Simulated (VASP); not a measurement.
**Band-edge properties of CaC2 (I4/mmm)**

Wanted: where the band edges of CaC2 lie, how heavy the carriers are and how strain moves the gap. The start is a computed cell from the Materials Project.

Program: VASP 6.6.1. Level of theory: PBEsol; plane waves and PAW (Ca_sv, C), in the first sound run; inputs show where later runs differ. Results are calculated unless marked as measured.

### Step 1. The starting structure

Symmetry: I4/mmm, No. 139, tetragonal system. Conventional cell: a = 3.869 Å, b = 3.869 Å, c = 6.404 Å, α = 90.00°, β = 90.00°, γ = 90.00°. Ca has 10 C at 2.58 to 2.81 Å nearest. C has 1 C at 1.25 Å and 5 Ca at 2.58 to 2.81 Å nearest. Farther neighbours are not listed.

Coordinates:

```
Ca C
1.0
    -1.93430    1.93430    3.20211
     1.93430   -1.93430    3.20211
     1.93430    1.93430   -3.20211
Ca C
1 2
Cartesian
  0.0000 0.0000 0.0000
  0.0000 0.0000 3.8290
  0.0000 0.0000 2.5752
```

### Step 2. Relaxation of the atoms

The cell is kept as given; the atoms are relaxed first, so that no residual force shifts the band edges.

File INCAR:

```
SYSTEM = CaC2
PREC = Accurate
ENCUT = 520
EDIFF = 1E-06
NELM = 100
ISMEAR = 0
SIGMA = 0.02
LREAL = .FALSE.
ALGO = Normal
GGA = PS
NBANDS = 15
LORBIT = 11
LWAVE = .FALSE.
LCHARG = .FALSE.
KPAR = 4
IBRION = 2
NSW = 40
ISIF = 2
EDIFFG = -0.005
```

File POSCAR:

```
CaC2
1.0
   -1.9342990000      1.9342990000      3.2021110000
    1.9342990000     -1.9342990000      3.2021110000
    1.9342990000      1.9342990000     -3.2021110000
Ca C
1 2
Direct
    0.0000000000      0.0000000000      0.0000000000
    0.5978930000      0.5978930000      0.0000000000
    0.4021070000      0.4021070000      0.0000000000
```

File KPOINTS:

```
Automatic mesh
0
Gamma
10 10 10
0 0 0
```

PAW data sets: Ca_sv and C (PBE family, release 64).

Command:

```console
> mpirun -np 4 vasp_std
```

The program printed:

```text
[banner, memory and clock lines left out]
running    4 mpi-ranks, on    1 nodes
 distrk:  each k-point on    1 cores,    4 groups
 distr:  one band on    1 cores,    1 groups

 POSCAR found type information on POSCAR CaC
 POSCAR found :  2 types and       3 ions
|                                                                             |
|               ----> ADVICE to this user running VASP <----                  |
|                                                                             |
|     You enforced a specific xc type in the INCAR file but a different       |
|     [... a line on the potential file left out ...]
|     I HOPE YOU KNOW WHAT YOU ARE DOING!                                     |
|                                                                             |

 LDA part: xc-table for (Slater+PW92), standard interpolation
 POSCAR, INCAR and KPOINTS ok, starting setup
 FFT: planning ... GRIDC
 FFT: planning ... GRID_SOFT
 FFT: planning ... GRID
 WAVECAR not read
 entering main loop
       N       E                     dE             d eps       ncg     rms          rms(c)
DAV:   1     0.114146147917E+03    0.11415E+03   -0.89887E+03  3060   0.114E+03
DAV:   2    -0.176036808306E+02   -0.13175E+03   -0.12643E+03  3788   0.277E+02
DAV:   3    -0.234086969985E+02   -0.58050E+01   -0.57796E+01  4166   0.580E+01
DAV:   4    -0.236686657983E+02   -0.25997E+00   -0.25989E+00  5015   0.104E+01
DAV:   5    -0.236701136837E+02   -0.14479E-02   -0.14478E-02  4150   0.838E-01    0.888E+00
DAV:   6    -0.213523293500E+02    0.23178E+01   -0.50464E+00  3669   0.123E+01    0.430E+00
DAV:   7    -0.211617834327E+02    0.19055E+00   -0.14378E+00  4555   0.635E+00    0.172E+00
DAV:   8    -0.211633663495E+02   -0.15829E-02   -0.22826E-01  3760   0.305E+00    0.468E-01
DAV:   9    -0.211553875615E+02    0.79788E-02   -0.36560E-02  3874   0.116E+00    0.130E-01
DAV:  10    -0.211559035494E+02   -0.51599E-03   -0.38346E-03  4717   0.386E-01    0.705E-02
DAV:  11    -0.211559943930E+02   -0.90844E-04   -0.14476E-04  4298   0.844E-02    0.513E-02
DAV:  12    -0.211559342248E+02    0.60168E-04   -0.25292E-04  3802   0.110E-01    0.789E-03
DAV:  13    -0.211559362126E+02   -0.19877E-05   -0.20309E-05  4436   0.317E-02    0.485E-03
DAV:  14    -0.211559359636E+02    0.24891E-06   -0.56298E-07  2617   0.674E-03
   1 F= -.21155936E+02 E0= -.21155936E+02  d E =-.211559E+02
 curvature:   0.00 expect dE= 0.000E+00 dE for cont linesearch  0.000E+00
 trial: gam= 0.00000 g(F)=  0.561E-01 g(S)=  0.000E+00 ort = 0.000E+00 (trialstep = 0.100E+01)
 search vector abs. value=  0.561E-01
 bond charge predicted
       N       E                     dE             d eps       ncg     rms          rms(c)
DAV:   1    -0.210673137283E+02    0.88622E-01   -0.89708E+00  3060   0.176E+01    0.113E+00
DAV:   2    -0.210290524293E+02    0.38261E-01   -0.16921E-01  3802   0.240E+00    0.606E-01
DAV:   3    -0.210240455237E+02    0.50069E-02   -0.30069E-02  3900   0.890E-01    0.284E-01
DAV:   4    -0.210239701721E+02    0.75352E-04   -0.30217E-03  3809   0.340E-01    0.108E-01
DAV:   5    -0.210239242480E+02    0.45924E-04   -0.42429E-04  3557   0.117E-01    0.184E-02
DAV:   6    -0.210239170884E+02    0.71597E-05   -0.48594E-05  3908   0.471E-02    0.770E-03
DAV:   7    -0.210239161324E+02    0.95599E-06   -0.42610E-06  3983   0.109E-02
   2 F= -.21023916E+02 E0= -.21023916E+02  d E =0.132020E+00
 trial-energy change:    0.132020  1 .order    0.118923   -0.056072    0.293918
 step:   0.1341(harm=  0.1602)  dis= 0.00493  next Energy=   -21.159665 (dE=-0.373E-02)
 bond charge predicted
       N       E                     dE             d eps       ncg     rms          rms(c)
DAV:   1    -0.211910186771E+02   -0.16710E+00   -0.66316E+00  3060   0.149E+01    0.992E-01
DAV:   2    -0.211642053579E+02    0.26813E-01   -0.11040E-01  3844   0.204E+00    0.512E-01
DAV:   3    -0.211598275018E+02    0.43779E-02   -0.31918E-02  3865   0.902E-01    0.197E-01
DAV:   4    -0.211598250637E+02    0.24381E-05   -0.53818E-03  3648   0.430E-01    0.102E-01
DAV:   5    -0.211596430709E+02    0.18199E-03   -0.10551E-03  3830   0.182E-01    0.166E-02
DAV:   6    -0.211596402813E+02    0.27897E-05   -0.62126E-05  3726   0.506E-02    0.531E-03
DAV:   7    -0.211596404545E+02   -0.17323E-06   -0.35049E-06  4148   0.972E-03
   3 F= -.21159640E+02 E0= -.21159640E+02  d E =-.370449E-02
 curvature:  -0.08 expect dE=-0.469E-07 dE for cont linesearch -0.469E-07
 trial: gam= 0.00000 g(F)=  0.586E-06 g(S)=  0.000E+00 ort =-0.181E-03 (trialstep = 0.827E+00)
 search vector abs. value=  0.586E-06
 reached required accuracy - stopping structural energy minimisation
```

The job ended after 41 s (4 MPI ranks of AMD EPYC 7R43, shared host; peak memory 0.81 GiB; 2.7 min of CPU time).

The logs omit lines about the potential files and the build; timing stands in the text.

Parts of OUTCAR (step 2):

```text
ion  position               nearest neighbor table
   1  0.000  0.000  0.000-   2 2.58   3 2.58
   2  0.598  0.598  0.000-   3 1.25   1 2.58
   3  0.402  0.402  0.000-   2 1.25   1 2.58

  LATTYP: Found a body centered tetragonal cell.
 ALAT       =     3.8685980000
 C/A-ratio  =     1.6554374479

 Subroutine GETGRP returns: Found 16 space group operations
 (whereof 16 operations were pure point group operations)

The static configuration has the point symmetry D_4h.

 Found    102 irreducible k-points:

   k-points           NKPTS =    102   k-points in BZ     NKDIM =    102   number of bands    NBANDS=     15

   dimension x,y,z NGX =    32 NGY =   32 NGZ =   32
   dimension x,y,z NGXF=    64 NGYF=   64 NGZF=   64

   ENCUT  =  520.0 eV  38.22 Ry    6.18 a.u.   7.83  7.83  7.83*2*pi/ulx,y,z

   NELECT =      18.0000    total number of electrons

 k-points in reciprocal lattice and weights: Automatic mesh
   0.00000000  0.00000000  0.00000000       0.001
   0.10000000  0.00000000  0.00000000       0.008
   0.20000000  0.00000000  0.00000000       0.008
   0.30000000 -0.00000000  0.00000000       0.008
   0.40000000  0.00000000  0.00000000       0.008
   0.50000000  0.00000000  0.00000000       0.004
   0.10000000  0.10000000  0.00000000       0.008
   0.20000000  0.10000000  0.00000000       0.016
   0.30000000  0.10000000  0.00000000       0.016
[...]
-0.40000000 -0.40000000  0.40000000       0.002
   0.50000000  0.50000000  0.50000000       0.001

 average (electrostatic) potential at core
       1 -46.1710       2 -51.2120       3 -51.2120

 E-fermi :   1.6142

 k-point     1 :       0.0000    0.0000    0.0000
  band No.  band energies     occupation
    ...
      5     -11.4257      2.00000
      6      -1.3007      2.00000
      7      -0.8476      2.00000
      8       0.4437      2.00000
      9       0.4437      2.00000
     10       4.5209      0.00000
     11       4.5209      0.00000
     12       5.7138      0.00000
     13       6.5478      0.00000
     14       7.2872      0.00000
    ...

 k-point     2 :       0.1000    0.0000    0.0000
  band No.  band energies     occupation
    ...
      5     -11.3822      2.00000
      6      -1.6180      2.00000
      7      -0.6071      2.00000
      8       0.3429      2.00000
      9       0.3441      2.00000
     10       4.5940      0.00000
     11       4.6702      0.00000
     12       5.8457      0.00000
     13       6.7740      0.00000
     14       7.4709      0.00000
    ...

 k-point     3 :       0.2000    0.0000    0.0000
  band No.  band energies     occupation
    ...
      5     -11.2673      2.00000
      6      -2.0845      2.00000
      7      -0.4748      2.00000
      8       0.1056      2.00000
      9       0.2451      2.00000
     10       4.8345      0.00000
     11       5.0887      0.00000
     12       6.2204      0.00000
     13       7.3630      0.00000
     14       7.9621      0.00000
    ...

  Total       -0.4818697     -0.4818697     -0.7300235      0.0000000      0.0000000      0.0000000
  in kB      -16.1100393    -16.1100393    -24.4064075      0.0000000      0.0000000      0.0000000
  external PRESSURE =     -18.8754953 kB  Pullay stress =       0.0000000 kB

  energy-cutoff  :      520.00
  volume of cell :       47.92
      direct lattice vectors                 reciprocal lattice vectors
    -1.934299000  1.934299000  3.202111000     0.000000000  0.258491578  0.156146992
     1.934299000 -1.934299000  3.202111000     0.258491578  0.000000000  0.156146992
     1.934299000  1.934299000 -3.202111000     0.258491578  0.258491578  0.000000000

 POSITION                                       TOTAL-FORCE (eV/Angst)
 -----------------------------------------------------------------------------------
      0.00000      0.00000     -0.00000        -0.000000     -0.000000      0.000000
      0.00000      0.00000      3.83397         0.000000      0.000000     -0.002464
      0.00000      0.00000      2.57025        -0.000000     -0.000000      0.002464
 -----------------------------------------------------------------------------------
    total drift:                               -0.000000      0.000000      0.000000

  FREE ENERGIE OF THE ION-ELECTRON SYSTEM (eV)
  ---------------------------------------------------
  free  energy   TOTEN  =       -21.1596404545 eV

  energy  without entropy=      -21.1596404545  energy(sigma->0) =      -21.15964045

 reached required accuracy - stopping structural energy minimisation

 total charge
# of ion       s       p       d       tot
------------------------------------------
    1        2.028   5.861   0.211   8.101
    2        0.929   1.575   0.000   2.505
    3        0.929   1.575   0.000   2.505
--------------------------------------------------
tot          3.887   9.011   0.211  13.110

[... 3 further parts left out ...]
```

CONTCAR:

```
CaC2
   1.00000000000000
    -1.9342990000000000    1.9342990000000000    3.2021109999999999
     1.9342990000000000   -1.9342990000000000    3.2021109999999999
     1.9342990000000000    1.9342990000000000   -3.2021109999999999
  Ca              C
     1     2
Direct
     0.0000000000000000    0.0000000000000000    0.0000000000000000
     0.5986632770587145    0.5986632770587145    0.0000000000000000
     0.4013367229412855    0.4013367229412855    0.0000000000000000
```

The gap is read on the k-mesh alone, so it is an upper bound where the band edges lie off the mesh. The PAW data sets were made with PBE, which is usual practice but a small mismatch for other functionals. The run keeps the 16 symmetry operations of its start, so it cannot find a distortion of lower symmetry.

Relaxation path:

```tsv
step	energy less that of the first step (eV)	largest force (eV/Å)
1	0.0000	0.7623
2	0.1320	3.9960
3	-0.0037	0.0025
```

Numbers from this step:

```
SCF cycles                     : 28
electrons                      : 18
bands                          : 15
irreducible k-points           : 102
symmetry operations            : 16
free energy (TOTEN)            : -21.16 eV
Fermi energy                   : 1.614 eV
pressure                       : -1.888 GPa
metallic                       : no
valence top at k               : -0.4, -0.4, 0.4
conduction bottom at k         : 0.5, 0.5, 0
least direct gap at k          : 0.5, 0.5, 0
gap on the k-mesh              : 1.146 eV
least direct gap on the k-mesh : 2.215 eV
```

The relaxation ends 1.2 meV an atom lower, with a largest force of 0.0025 eV/Å.

(Continued in part 2 of 11.)

[Lines on the potential files, build, host, timing and source positions are cut from VASP's logs without a mark.]

[Logs are printed without paths, hosts, clocks, repeated set-up lines and the standing remarks that a program may print on its own settings, such as how far it seeks lower states.]

[Hosts, paths, dates, database ids (printed as entryN), source tags and the programs' standing remarks are cut or masked in the printed files.]

[In band tables of VASP the shares of atoms and orbitals are scaled to a sum of 1 inside the atoms' spheres.]

[Gaps and slopes under strain along one axis are those of the sampled path and mesh points; where strain splits equal valleys, another of them can be the edge.]
